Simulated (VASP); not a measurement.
# MgO (Fm-3m) in VASP: elastic constants with LDA

Aim: the elastic constants of MgO with LDA.

All numbers are computed with VASP 6.6.1; they aren't measurements. Logs are shortened: lines on timing, memory, paths and dates and some standing lists are left out, and cuts for length are marked.

## (1) The structure

The structure is cubic, space group Fm-3m (No. 225). Conventional cell: a = 4.155 Å, b = 4.155 Å, c = 4.155 Å, α = 90.00°, β = 90.00°, γ = 90.00°. Mg (site symmetry m-3m) is surrounded by 6 O at 2.08 Å. O (site symmetry m-3m) has 6 Mg at 2.08 Å as nearest neighbours.

## (2) Elastic constants, LDA

Contents of INCAR:

```
PREC = Accurate ; ENCUT = 600
EDIFF = 1E-8 ; ISMEAR = 0
SIGMA = 0.02 ; LREAL = F
LASPH = T ; NELM = 100
ALGO = Normal ; ISIF = 3
LWAVE = F ; LCHARG = F
GGA = CA ; NBANDS = 11
IBRION = 6 ; NFREE = 2
POTIM = 0.015 ; NSW = 1
```

Contents of KPOINTS:

```
Automatic mesh
0
Gamma
  8 8 8
```

Contents of POSCAR:

```
MgO
1.0
    0.0000000000      2.0774258105      2.0774258105
    2.0774258105      0.0000000000      2.0774258105
    2.0774258105      2.0774258105      0.0000000000
Mg O
1 1
Direct
    0.0000000000      0.0000000000      0.0000000000
    0.5000000000      0.5000000000      0.5000000000
```

Potentials or basis: VASP PAW LDA potentials, release 64 (Mg, O).

Run with:

```console
$ cat potpaw_LDA.64/Mg/POTCAR potpaw_LDA.64/O/POTCAR > POTCAR
$ mpirun -np 1 vasp_std > vasp.out
```

OUTCAR:

```text
PREC = Accurate
   ENCUT = 600
   EDIFF = 1E-8
   ISMEAR = 0
   LREAL = F
   LASPH = T
   NELM = 100
   ISIF = 3
   GGA = CA
   IBRION = 6
   NFREE = 2
   POTIM = 0.015
   NSW = 1

 ion  position               nearest neighbor table
   1  0.000  0.000  0.000-   2 2.08   2 2.08   2 2.08   2 2.08   2 2.08   2 2.08
   2  0.500  0.500  0.500-   1 2.08   1 2.08   1 2.08   1 2.08   1 2.08   1 2.08

  LATTYP: Found a face centered cubic cell.
 ALAT       =     4.1548516210

  Lattice vectors:

 A1 = (   0.0000000000,   2.0774258105,   2.0774258105)
 A2 = (   2.0774258105,   0.0000000000,   2.0774258105)
 A3 = (   2.0774258105,   2.0774258105,   0.0000000000)

Analysis of symmetry for initial positions (statically):
=====================================================================
 Subroutine PRICEL returns:
 Original cell was already a primitive cell.

 Routine SETGRP: Setting up the symmetry group for a
 face centered cubic supercell.

 Subroutine GETGRP returns: Found 48 space group operations
 (whereof 48 operations were pure point group operations)
 out of a pool of 48 trial point group operations.

The static configuration has the point symmetry O_h .

Analysis of symmetry for dynamics (positions and initial velocities):
=====================================================================
 Subroutine PRICEL returns:
 Original cell was already a primitive cell.

 Routine SETGRP: Setting up the symmetry group for a
 face centered cubic supercell.

 Subroutine GETGRP returns: Found 48 space group operations
 (whereof 48 operations were pure point group operations)
 out of a pool of 48 trial point group operations.

The dynamic configuration has the point symmetry O_h .

 Subroutine INISYM returns: Found 48 space group operations
 (whereof 48 operations are pure point group operations),
 and found     1 'primitive' translations

----------------------------------------------------------------------------------------

                                     Primitive cell

  volume of cell :      17.9311

  direct lattice vectors                    reciprocal lattice vectors
     0.000000000  2.077425810  2.077425810    -0.240682482  0.240682482  0.240682482
     2.077425810  0.000000000  2.077425810     0.240682482 -0.240682482  0.240682482
     2.077425810  2.077425810  0.000000000     0.240682482  0.240682482 -0.240682482

  length of vectors
     2.937923756  2.937923756  2.937923756     0.416874287  0.416874287  0.416874287

  position of ions in fractional coordinates (direct lattice)
     0.000000000  0.000000000  0.000000000
     0.500000000  0.500000000  0.500000000

  ion indices of the primitive-cell ions
   primitive index   ion index
                 1           1
                 2           2

----------------------------------------------------------------------------------------

 KPOINTS: Automatic mesh

Automatic generation of k-mesh.
 Grid dimensions read from file:
 generate k-points for:    8    8    8

 Generating k-lattice:

  Cartesian coordinates                     Fractional coordinates (reciprocal lattice)
    -0.030085310  0.030085310  0.030085310     0.125000000  0.000000000  0.000000000
[... 112 lines left out ...]

  FORCE on cell =-STRESS in cart. coord.  units (eV):
  Direction    XX          YY          ZZ          XY          YZ          ZX
  --------------------------------------------------------------------------------------
  -------------------------------------------------------------------------------------
  Total       -0.1589691     -0.1589691     -0.1589691      0.0000000     -0.0000000      0.0000000
  in kB      -14.2041943    -14.2041943    -14.2041943      0.0000000     -0.0000000      0.0000000
  external PRESSURE =     -14.2041943 kB  Pullay stress =       0.0000000 kB
[... 89 lines left out ...]
  FREE ENERGIE OF THE ION-ELECTRON SYSTEM (eV)
  ---------------------------------------------------
  free  energy   TOTEN  =       -13.4465663519 eV

  energy  without entropy=      -13.4465663519  energy(sigma->0) =      -13.44656635

[... ionic steps 4 to 14 ...]

--------------------------------------- Ionic step       15  -------------------------------------------

 number of electron       8.0000000 magnetization

------------------------ aborting loop because EDIFF is reached ----------------------------------------
[... 67 lines left out ...]
--------------------------------------- Ionic step       17  -------------------------------------------

 number of electron       8.0000000 magnetization

 Free energy of the ion-electron system (eV)
  ---------------------------------------------------
  ext. energy  EPLUGINS =         0.00000000
  ---------------------------------------------------
  free energy    TOTEN  =       -13.44792191 eV

  energy without entropy =      -13.44792191  energy(sigma->0) =      -13.44792191

 E-fermi :   3.3932     XC(G=0): -11.7910

 val. band max:        3.1963637158   @ k =   0.0000   0.0000   0.0000
 cond. band min:       8.2647707550   @ k =   0.0000   0.0000   0.0000
 fundamental gap:      5.0684070393
 Fermi energy:         3.3931585643

 k-point     1 :       0.0000    0.0000    0.0000
  band No.  band energies     occupation
      1     -14.0249      2.00000
      2       3.1961      2.00000
      3       3.1964      2.00000
      4       3.1964      2.00000
      5       8.2648      0.00000
      6      18.9474      0.00000
      7      18.9479      0.00000
      8      18.9479      0.00000
      9      23.0796      0.00000
     10      24.7752      0.00000
     11      24.7759      0.00000
[... 309 lines left out ...]
 k-point    24 :      -0.3750    0.2500    0.1250
  band No.  band energies     occupation
      1     -12.3945      2.00000
      2      -1.0417      2.00000
      3       1.1303      2.00000
      4       2.1334      2.00000
      5      12.9866      0.00000
      6      15.5780      0.00000
      7      16.8383      0.00000
      8      20.2863      0.00000
      9      23.9333      0.00000
     10      25.4823      0.00000
     11      29.6408      0.00000

 [... further k-points ...]

------------------------ aborting loop because EDIFF is reached ----------------------------------------

  FORCE on cell =-STRESS in cart. coord.  units (eV):
  Direction    XX          YY          ZZ          XY          YZ          ZX
  --------------------------------------------------------------------------------------
  -------------------------------------------------------------------------------------
  Total       -0.1484425     -0.1588402     -0.1588402      0.0000000      0.0000000      0.0000000
  in kB      -13.2636269    -14.1926820    -14.1926820      0.0000000      0.0000000      0.0000000
  external PRESSURE =     -13.8829969 kB  Pullay stress =       0.0000000 kB
[... 17 lines left out ...]
  FREE ENERGIE OF THE ION-ELECTRON SYSTEM (eV)
  ---------------------------------------------------
  free  energy   TOTEN  =       -13.4479219100 eV

  energy  without entropy=      -13.4479219100  energy(sigma->0) =      -13.44792191

 INTERNAL STRAIN TENSORS FROM STRAINED CELLS
 ============================================

 INTERNAL STRAIN TENSOR FOR ION    1 for displacements in x,y,z  (eV/Angst):
          X           Y           Z          XY          YZ          ZX
  --------------------------------------------------------------------------------
  x    -0.00000    -0.00000     0.00000     0.00000     0.00000    -0.00000
  y    -0.00000     0.00000    -0.00000    -0.00000     0.00000    -0.00000
  z     0.00000     0.00000    -0.00000    -0.00000     0.00000    -0.00000

 INTERNAL STRAIN TENSORS FROM DISPLACED ATOMS
 ============================================

 INTERNAL STRAIN TENSOR FOR ION    1 for displacements in x,y,z  (eV/Angst):
          X           Y           Z          XY          YZ          ZX
  --------------------------------------------------------------------------------
  x     0.00000     0.00000     0.00000     0.00000     0.00000     0.00000
  y     0.00000     0.00000     0.00000     0.00000     0.00000     0.00000
  z     0.00000     0.00000     0.00000     0.00000     0.00000     0.00000

 INTERNAL STRAIN TENSOR FOR ION    2 for displacements in x,y,z  (eV/Angst):
          X           Y           Z          XY          YZ          ZX
  --------------------------------------------------------------------------------
  x     0.00000     0.00000     0.00000     0.00000     0.00000     0.00000
  y     0.00000     0.00000     0.00000     0.00000     0.00000     0.00000
  z     0.00000     0.00000     0.00000     0.00000     0.00000     0.00000

 Eigenvectors and eigenvalues of the dynamical matrix
 ----------------------------------------------------

   1 f  =   12.523946 THz    78.690272 2PiTHz  417.753862 cm-1    51.794854 meV
             X         Y         Z           dx          dy          dz
      0.000000  0.000000  0.000000     0.000000    0.630074    0.000000
      2.077426  2.077426  2.077426     0.000000   -0.776535    0.000000
[... 21 lines left out ...]
   6 f/i=    0.000254 THz     0.001594 2PiTHz    0.008464 cm-1     0.001049 meV
             X         Y         Z           dx          dy          dz
      0.000000  0.000000  0.000000     0.000000    0.000000    0.776535
      2.077426  2.077426  2.077426     0.000000    0.000000    0.630074

--------------------------------------------------------------------------------------------------------

 ELASTIC MODULI CONTR FROM IONIC RELAXATION (kBar)
 Direction    XX          YY          ZZ          XY          YZ          ZX
 --------------------------------------------------------------------------------
 XX           0.0000      0.0000      0.0000      0.0000      0.0000      0.0000
 YY           0.0000      0.0000      0.0000      0.0000      0.0000      0.0000
 ZZ           0.0000      0.0000      0.0000      0.0000      0.0000      0.0000
 XY           0.0000      0.0000      0.0000      0.0000      0.0000      0.0000
 YZ           0.0000      0.0000      0.0000      0.0000      0.0000      0.0000
 ZX           0.0000      0.0000      0.0000      0.0000      0.0000      0.0000
 --------------------------------------------------------------------------------

 TOTAL ELASTIC MODULI (kBar)
 Direction    XX          YY          ZZ          XY          YZ          ZX
 --------------------------------------------------------------------------------
 XX        3321.5830    957.7303    957.7303      0.0000      0.0000     -0.0000
 YY         957.7303   3321.5830    957.7303     -0.0000      0.0000     -0.0000
 ZZ         957.7303    957.7303   3321.5830      0.0000      0.0000      0.0000
 XY           0.0000     -0.0000      0.0000   1551.7705      0.0000     -0.0000
 YZ           0.0000      0.0000      0.0000      0.0000   1551.7705      0.0000
 ZX          -0.0000     -0.0000      0.0000     -0.0000      0.0000   1551.7705
 --------------------------------------------------------------------------------
```

Run time: 2.7 min. Hardware: 1 thread of AMD EPYC 7R13 (Zen 3), shared host; peak memory 0.16 GiB.

What came out:

- Elastic constants C11, C12, C44: 331, 94, 155 GPa
- Voigt bulk modulus: 173 GPa
- Highest phonon frequency at Γ, LO-TO splitting left out: 418 cm⁻¹

Phonon frequencies in cm⁻¹ (negative: imaginary):
```tsv
q point	frequencies
(0.000, 0.000, 0.000)	0 0 0 418 418 418
```

Elastic tensor in Voigt notation (GPa, in the Cartesian axes of the cell as first typed):
```
331  94  94   0   0   0
 94 331  94   0   0   0
 94  94 331   0   0   0
  0   0   0 155   0   0
  0   0   0   0 155   0
  0   0   0   0   0 155
```

Clamped-ion elastic tensor (GPa):
```
331  94  94   0   0   0
 94 331  94   0   0   0
 94  94 331   0   0   0
  0   0   0 155   0   0
  0   0   0   0 155   0
  0   0   0   0   0 155
```

On the elastic constants: the cell is under a tension of 1.4 GPa (a pressure of −1.4 GPa), the mean of the first three numbers on OUTCAR's first "in kB" line. By convention, VASP's IBRION = 6 tables give the curvature of the energy in logarithmic strain, while the moduli and stability follow from the slopes of stress against strain. In a stressed cell the two differ by the pressure in the nine constants of the upper-left block (C11, C12, …, C33). So 1.4 GPa was taken from those nine, and the others, such as C44, are unchanged. That makes C11 331 GPa in place of 332, and the Voigt bulk modulus 173 GPa in place of 175. The table in the OUTCAR excerpt is as VASP printed it.

Caveat: the cell is under stress, which shifts elastic constants.
